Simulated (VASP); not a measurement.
# MgBr2: single point with PBE

MgBr2:

```xyz
3
Lattice="3.8575 0.0000 0.0000 -1.9287 3.3407 0.0000 0.0000 0.0000 6.4019" Properties=species:S:1:pos:R:3 pbc="T T T"
Mg    0.0000    0.0000    0.0000
Br    0.0000    2.2271    1.4947
Br    1.9287    1.1136    4.9072
```

The cell comes from a database or a generator and needn't be the stable form of this composition.

```json
{
 "Program": "VASP 6.6.1",
 "Task": "single point",
 "Functional": "PBE",
 "Potentials or basis": "VASP PAW PBE potentials, release 64 (Mg, Br)",
 "Cutoff": "520 eV",
 "k mesh": "6 × 6 × 2",
 "Occupations": "gaussian, width 0.1 eV",
 "Spin": "no spin polarisation",
 "Dipole correction": "no",
 "Further INCAR settings": "ALGO = Fast; EDIFF = 1e-06; NBANDS = 15"
}
```

| Item | Value |
| --- | --- |
| Pressure | 0.9 GPa |
| Largest force | 0.040 eV/Å |
| Band gap on the k mesh | 4.34 eV, direct |

Forces in eV/Å, atoms in the order of the input:
```
Mg   0.000  0.000  0.000
Br   0.000  0.000  0.040
Br   0.000  0.000 -0.040
```

Stress tensor (GPa, compression positive):
```
0.80 0.00 0.00
0.00 0.80 0.00
0.00 0.00 1.20
```

Levels at points of the mesh, in eV from the valence-band top:
```
           k point  band 6  band 7  band 8  band 9  band 10  band 11
(0.00, 0.00, 0.00)   -0.14   -0.14    0.00    4.34     5.94     8.80
(0.50, 0.00, 0.00)   -1.32   -0.74   -0.49    5.38     6.71     7.19
(0.00, 0.00, 0.50)   -0.47   -0.21   -0.21    5.44     5.91     8.66
(0.50, 0.00, 0.50)   -1.02   -0.68   -0.65    5.27     6.54     7.43
```

Wall time 20 s on 1 thread of Intel(R) Xeon(R) Platinum 8488C (Sapphire Rapids), on a shared host, peak memory 0.19 GiB.

Caveat: the k mesh is coarse (spacing up to 0.49 Å⁻¹), so the values aren't converged; this functional lacks dispersion, which binds the layers, so the pressure and a relaxed spacing across them are unreliable. A hybrid or GW would open this gap; PBE tends to underestimate it.
